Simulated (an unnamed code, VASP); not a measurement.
# Cross-check of CeSb between VASP and the unnamed code

Wanted: the spread between two codes on one cell, functional and k mesh.

Program: the unnamed code. Level of theory: plane waves, with VASP 6.6.1 beside it; single point at PBE, DFT+U. Results are calculated unless marked as measured.

The database entry behind the starting cell differs from later determinations by our own check (about 0.3 % short), so it need not match the best structure at ambient conditions.

In doubt: a part-filled 4f shell, where there is one, can sit in one of many states, so energies may not be the lowest and differences between runs may mislead; derivatives with an open 4f shell can jump between states, which bears on forces and vibrations.

### 1. The structure

Symmetry: Fm-3m, No. 225, cubic system. The conventional cell has a = 6.399 Å, b = 6.399 Å, c = 6.399 Å, α = 90.00°, β = 90.00°, γ = 90.00°. Nearest to Ce lie 6 Sb at 3.20 Å. Sb has 6 Ce at 3.20 Å nearest. Farther neighbours are not listed.

Structure file:

```cif
data_structure
_symmetry_space_group_name_H-M 'Fm-3m'
_symmetry_Int_Tables_number 225
_cell_length_a 6.3990
_cell_length_b 6.3990
_cell_length_c 6.3990
_cell_angle_alpha 90.000
_cell_angle_beta 90.000
_cell_angle_gamma 90.000
_cell_volume 262.02
loop_
_atom_site_label
_atom_site_type_symbol
_atom_site_symmetry_multiplicity
_atom_site_Wyckoff_symbol
_atom_site_fract_x
_atom_site_fract_y
_atom_site_fract_z
_atom_site_occupancy
Ce1 Ce 4 a 0.00000 0.00000 0.00000 1
Sb1 Sb 4 b 0.00000 0.50000 0.00000 1
```

### 2. VASP: single point, PBE, DFT+U

A single point gives forces, pressure and levels at one fixed geometry, so differences don't come from the geometry; what else differs is listed under the comparison.

Lines of VASP's logs that name or quote its potential files are left out.

Input file INCAR:

```
SYSTEM = CeSb
PREC = Accurate
ENCUT = 350
EDIFF = 1E-06
NELM = 150
ISMEAR = -1
SIGMA = 0.1
LREAL = .FALSE.
ALGO = Normal
GGA = PE
NBANDS = 28
ISPIN = 2
MAGMOM = 1 -1 0 0
LDAU = .TRUE.
LDAUTYPE = 2
LDAUL = 3 -1
LDAUU = 6 0
LDAUJ = 0 0
LDAUPRINT = 1
LASPH = .TRUE.
LMAXMIX = 6
AMIX = 0.2
BMIX = 1E-04
AMIX_MAG = 0.8
BMIX_MAG = 1E-04
LORBIT = 11
LWAVE = .FALSE.
LCHARG = .TRUE.
KPAR = 4
```

Input file POSCAR:

```
CeSb
1.0
    0.0000000000      3.1995000000      3.1995000000
    6.3990000000      0.0000000000      6.3990000000
    6.3990000000      3.1995000000      3.1995000000
Ce Sb
2 2
Direct
    0.0000000000      0.0000000000      0.0000000000
    0.0000000000      0.5000000000      0.0000000000
    0.5000000000      0.0000000000      0.5000000000
    0.5000000000      0.5000000000      0.5000000000
```

Input file KPOINTS:

```
Automatic mesh
0
Gamma
12 6 12
0 0 0
```

Potentials, in the order of the species: Ce and Sb (PBE family, release 64).

Started as:

```
$ mpirun -np 4 vasp_std
```

Numbers of over 12 decimals in the logs are rounded to 6 here.

Output:

```text
[banner, memory and clock lines left out]
running    4 mpi-ranks, on    1 nodes
 distrk:  each k-point on    1 cores,    4 groups
 distr:  one band on    1 cores,    1 groups

 POSCAR found type information on POSCAR CeSb
 POSCAR found :  2 types and       4 ions
 LDA part: xc-table for (Slater+PW92), standard interpolation
 POSCAR, INCAR and KPOINTS ok, starting setup
 FFT: planning ... GRIDC
 FFT: planning ... GRID_SOFT
 FFT: planning ... GRID
 WAVECAR not read
 entering main loop
       N       E                     dE             d eps       ncg     rms          rms(c)
DAV:   1     0.324265231962E+03    0.32427E+03   -0.96117E+03 11200   0.895E+02
DAV:   2     0.277149217507E+02   -0.29655E+03   -0.28402E+03 15272   0.233E+02
DAV:   3    -0.201591797454E+02   -0.47874E+02   -0.46677E+02 15912   0.110E+02
DAV:   4    -0.223544662492E+02   -0.21953E+01   -0.21802E+01 20356   0.265E+01
DAV:   5    -0.225349500734E+02   -0.18048E+00   -0.18024E+00 19488   0.705E+00    0.123E+01
DAV:   6    -0.195388357313E+02    0.29961E+01   -0.99400E+00 17524   0.134E+01    0.468E+00
DAV:   7    -0.197084526385E+02   -0.16962E+00   -0.19450E+00 20812   0.577E+00    0.448E+00
DAV:   8    -0.197315287654E+02   -0.23076E-01   -0.79594E-01 17772   0.438E+00    0.318E+00
DAV:   9    -0.204031117532E+02   -0.67158E+00   -0.40182E+00 19040   0.485E+00    0.643E+00
DAV:  10    -0.204355707173E+02   -0.32459E-01   -0.26691E-01 20184   0.288E+00    0.576E+00
DAV:  11    -0.202744104550E+02    0.16116E+00   -0.37554E-01 18032   0.357E+00    0.369E+00
DAV:  12    -0.202017881460E+02    0.72622E-01   -0.33467E-02 19604   0.101E+00    0.321E+00
DAV:  13    -0.201481133931E+02    0.53675E-01   -0.97022E-01 19824   0.171E+00    0.274E+00
DAV:  14    -0.201704258868E+02   -0.22312E-01   -0.29582E-01 17404   0.186E+00    0.173E+00
[...]
DAV:  20    -0.201717881023E+02   -0.33762E-03   -0.75442E-04 18668   0.132E-01    0.115E-01
DAV:  21    -0.201717821541E+02    0.59483E-05   -0.81862E-04 17856   0.154E-01    0.353E-02
DAV:  22    -0.201717974131E+02   -0.15259E-04   -0.12445E-04 20392   0.568E-02    0.198E-02
DAV:  23    -0.201717814828E+02    0.15930E-04   -0.59199E-05 17720   0.411E-02    0.299E-02
DAV:  24    -0.201717939785E+02   -0.12496E-04   -0.47089E-05 17224   0.416E-02    0.111E-02
DAV:  25    -0.201717927392E+02    0.12393E-05   -0.97637E-06 17584   0.183E-02    0.912E-03
DAV:  26    -0.201717939832E+02   -0.12440E-05   -0.76368E-07 12136   0.701E-03    0.606E-03
DAV:  27    -0.201717942187E+02   -0.23551E-06   -0.93518E-07 12148   0.516E-03
   1 F= -.20171794E+02 E0= -.20011779E+02  d E =-.320030E+00  mag=     0.0000
```

Hardware: 4 MPI ranks of Intel Xeon Platinum 8488C (Sapphire Rapids), shared host.

From OUTCAR (step 2):

```text
ion  position               nearest neighbor table
   1  0.000  0.000  0.000-   4 3.20   4 3.20   4 3.20   3 3.20   4 3.20   3 3.20
   2  0.000  0.500  0.000-   3 3.20   3 3.20   3 3.20   4 3.20   3 3.20   4 3.20
   3  0.500  0.000  0.500-   2 3.20   2 3.20   2 3.20   1 3.20   2 3.20   1 3.20
   4  0.500  0.500  0.500-   1 3.20   1 3.20   1 3.20   2 3.20   1 3.20   2 3.20

  LATTYP: Found a simple tetragonal cell.
 ALAT       =     4.5247762928
 C/A-ratio  =     1.4142135624

 Subroutine GETGRP returns: Found 16 space group operations
 (whereof 16 operations were pure point group operations)

The static configuration has the point symmetry D_4h.

 Found    100 irreducible k-points:

   k-points           NKPTS =    100   k-points in BZ     NKDIM =    100   number of bands    NBANDS=     28

   dimension x,y,z NGX =    28 NGY =   56 NGZ =   48
   dimension x,y,z NGXF=    56 NGYF=  112 NGZF=   96

   ENCUT  =  350.0 eV  25.72 Ry    5.07 a.u.   6.90 13.80 11.95*2*pi/ulx,y,z

   NELECT =      34.0000    total number of electrons

 k-points in reciprocal lattice and weights: Automatic mesh
   0.00000000  0.00000000  0.00000000       0.001
   0.08333333  0.00000000  0.00000000       0.009
   0.16666667  0.00000000  0.00000000       0.009
   0.25000000  0.00000000  0.00000000       0.009
   0.33333333  0.00000000  0.00000000       0.009
   0.41666667  0.00000000  0.00000000       0.009
   0.50000000  0.00000000  0.00000000       0.002
   0.00000000  0.16666667  0.00000000       0.005
   0.08333333  0.16666667  0.00000000       0.019
[...]
o =  0.2647  v =  0.0000  0.0000  0.0000  0.0000  0.0000  0.0000  0.0000 -0.7935  0.0000 -0.6085 -0.0000 -0.0000 -0.0000 -0.0000      0.0000  0.0000  0.0000  0.0000  0.0000  0.0000  0.0000  0.0000  0.0000  0.0000  0.0000  0.0000  0.0000  0.0000
  o =  0.2664  v =  0.0000  0.0000  0.0000  0.0000  0.0000  0.0000  0.0000  0.0000 -0.0000 -0.0000 -0.0000 -0.6124  0.0000  0.7906      0.0000  0.0000  0.0000  0.0000  0.0000  0.0000  0.0000  0.0000  0.0000  0.0000  0.0000  0.0000  0.0000  0.0000

 average (electrostatic) potential at core
       1 -78.7586       2 -78.7586       3 -85.1431       4 -85.1431

 E-fermi :   6.8205

 spin component 1
 k-point     1 :       0.0000    0.0000    0.0000
  band No.  band energies     occupation
    ...
     13       5.9332      0.99986
     14       5.9332      0.99986
     15       6.2736      0.99580
     16       6.3855      0.98727
     17       6.3855      0.98727
     18       7.3429      0.00536
     19       7.3429      0.00536
     20       7.3458      0.00520
     21       7.6605      0.00022
     22       7.7701      0.00008
    ...

 k-point     2 :       0.0833    0.0000    0.0000
  band No.  band energies     occupation
    ...
     13       5.8041      0.99996
     14       5.9793      0.99978
     15       6.0938      0.99930
     16       6.1707      0.99850
     17       6.3650      0.98960
     18       7.1294      0.04359
     19       7.2602      0.01217
     20       7.2690      0.01116
     21       7.5386      0.00076
     22       7.5467      0.00070
    ...

 k-point     3 :       0.1667    0.0000    0.0000
  band No.  band energies     occupation
    ...
     13       5.2228      1.00000
     14       5.4826      1.00000
     15       5.6721      0.99999
     16       5.7023      0.99999
     17       6.6881      0.78999
     18       6.9860      0.16052
     19       7.0903      0.06309
     20       7.2022      0.02153
     21       7.7236      0.00012
     22       7.7249      0.00012
    ...

 k-point     4 :       0.2500    0.0000    0.0000
  band No.  band energies     occupation
    ...
     12       4.3549      1.00000
     13       4.7087      1.00000
     14       5.1074      1.00000
     15       5.2095      1.00000
     16       5.2295      1.00000
     17       6.8462      0.43612
     18       6.9412      0.23036
     19       7.0082      0.13279
     20       7.5200      0.00092
     21       8.0432      0.00000
    ...

 k-point     5 :       0.3333    0.0000    0.0000
  band No.  band energies     occupation
    ...
     12       3.5936      1.00000
     13       4.5895      1.00000
     14       4.7841      1.00000
     15       4.8443      1.00000
     16       4.8614      1.00000
     17       6.8777      0.36084
     18       6.9250      0.26033
     19       6.9741      0.17724
     20       8.0301      0.00001
     21       8.2769      0.00000
    ...

 k-point     6 :       0.4167    0.0000    0.0000
  band No.  band energies     occupation
    ...
     12       3.0569      1.00000
     13       4.5195      1.00000
     14       4.5707      1.00000
     15       4.6288      1.00000
     16       4.6332      1.00000
     17       6.8915      0.32975
     18       6.9188      0.27240
     19       6.9602      0.19838
     20       8.3343      0.00000
     21       8.4650      0.00000
    ...

  Total       -0.6009642     -0.5674654     -0.5674654     -0.0000000     -0.0000000      0.0000000
  in kB       -7.3494160     -6.9397467     -6.9397467     -0.0000000     -0.0000000      0.0000000
  external PRESSURE =      -7.0763032 kB  Pullay stress =       0.0000000 kB

  energy-cutoff  :      350.00
  volume of cell :      131.01
      direct lattice vectors                 reciprocal lattice vectors
     0.000000000  3.199500000  3.199500000    -0.156274418  0.156274418  0.156274418
     6.399000000  0.000000000  6.399000000     0.000000000 -0.156274418  0.156274418
     6.399000000  3.199500000  3.199500000     0.156274418  0.156274418 -0.156274418

 POSITION                                       TOTAL-FORCE (eV/Angst)
 -----------------------------------------------------------------------------------
      0.00000      0.00000      0.00000         0.000000     -0.000000     -0.000000
      3.19950      0.00000      3.19950        -0.000000      0.000000     -0.000000
      3.19950      3.19950      3.19950        -0.000000      0.000000     -0.000000
      6.39900      3.19950      6.39900         0.000000     -0.000000      0.000000
 -----------------------------------------------------------------------------------
    total drift:                               -0.000000      0.000000      0.000000

  FREE ENERGIE OF THE ION-ELECTRON SYSTEM (eV)
  ---------------------------------------------------
  free  energy   TOTEN  =       -20.1717942187 eV

  energy  without entropy=      -19.8517638183  energy(sigma->0) =      -20.01177902

 total charge
# of ion       s       p       d       f       tot
--------------------------------------------------
    1        1.992   5.722   0.874   0.851   9.439
    2        1.992   5.722   0.874   0.851   9.439
    3        1.123   1.405   0.017   0.000   2.545
    4        1.123   1.405   0.017   0.000   2.545
--------------------------------------------------
tot          6.232  14.253   1.781   1.702  23.969

 magnetization (x)
# of ion       s       p       d       f       tot
--------------------------------------------------
    1       -0.002  -0.005   0.035   0.771   0.799
    2        0.002   0.005  -0.035  -0.771  -0.799
    3        0.001   0.010  -0.001   0.000   0.010
    4       -0.001  -0.010   0.001   0.000  -0.010
--------------------------------------------------
tot          0.000   0.000  -0.000   0.000  -0.000

[... 1 further part left out ...]
```

The magnetic state follows from one typed start and may not be the lowest.

(Part 1 of 2 ends here.)

[Lines on the potential files, build, host, timing and source positions are cut from VASP's logs without a mark.]

[Logs are printed without paths, hosts, clocks, repeated set-up lines and the standing remarks that a program may print on its own settings, such as how far it seeks lower states.]

[Hosts, paths, dates, database ids (printed as entryN), source tags and the programs' standing remarks are cut or masked in the printed files.]
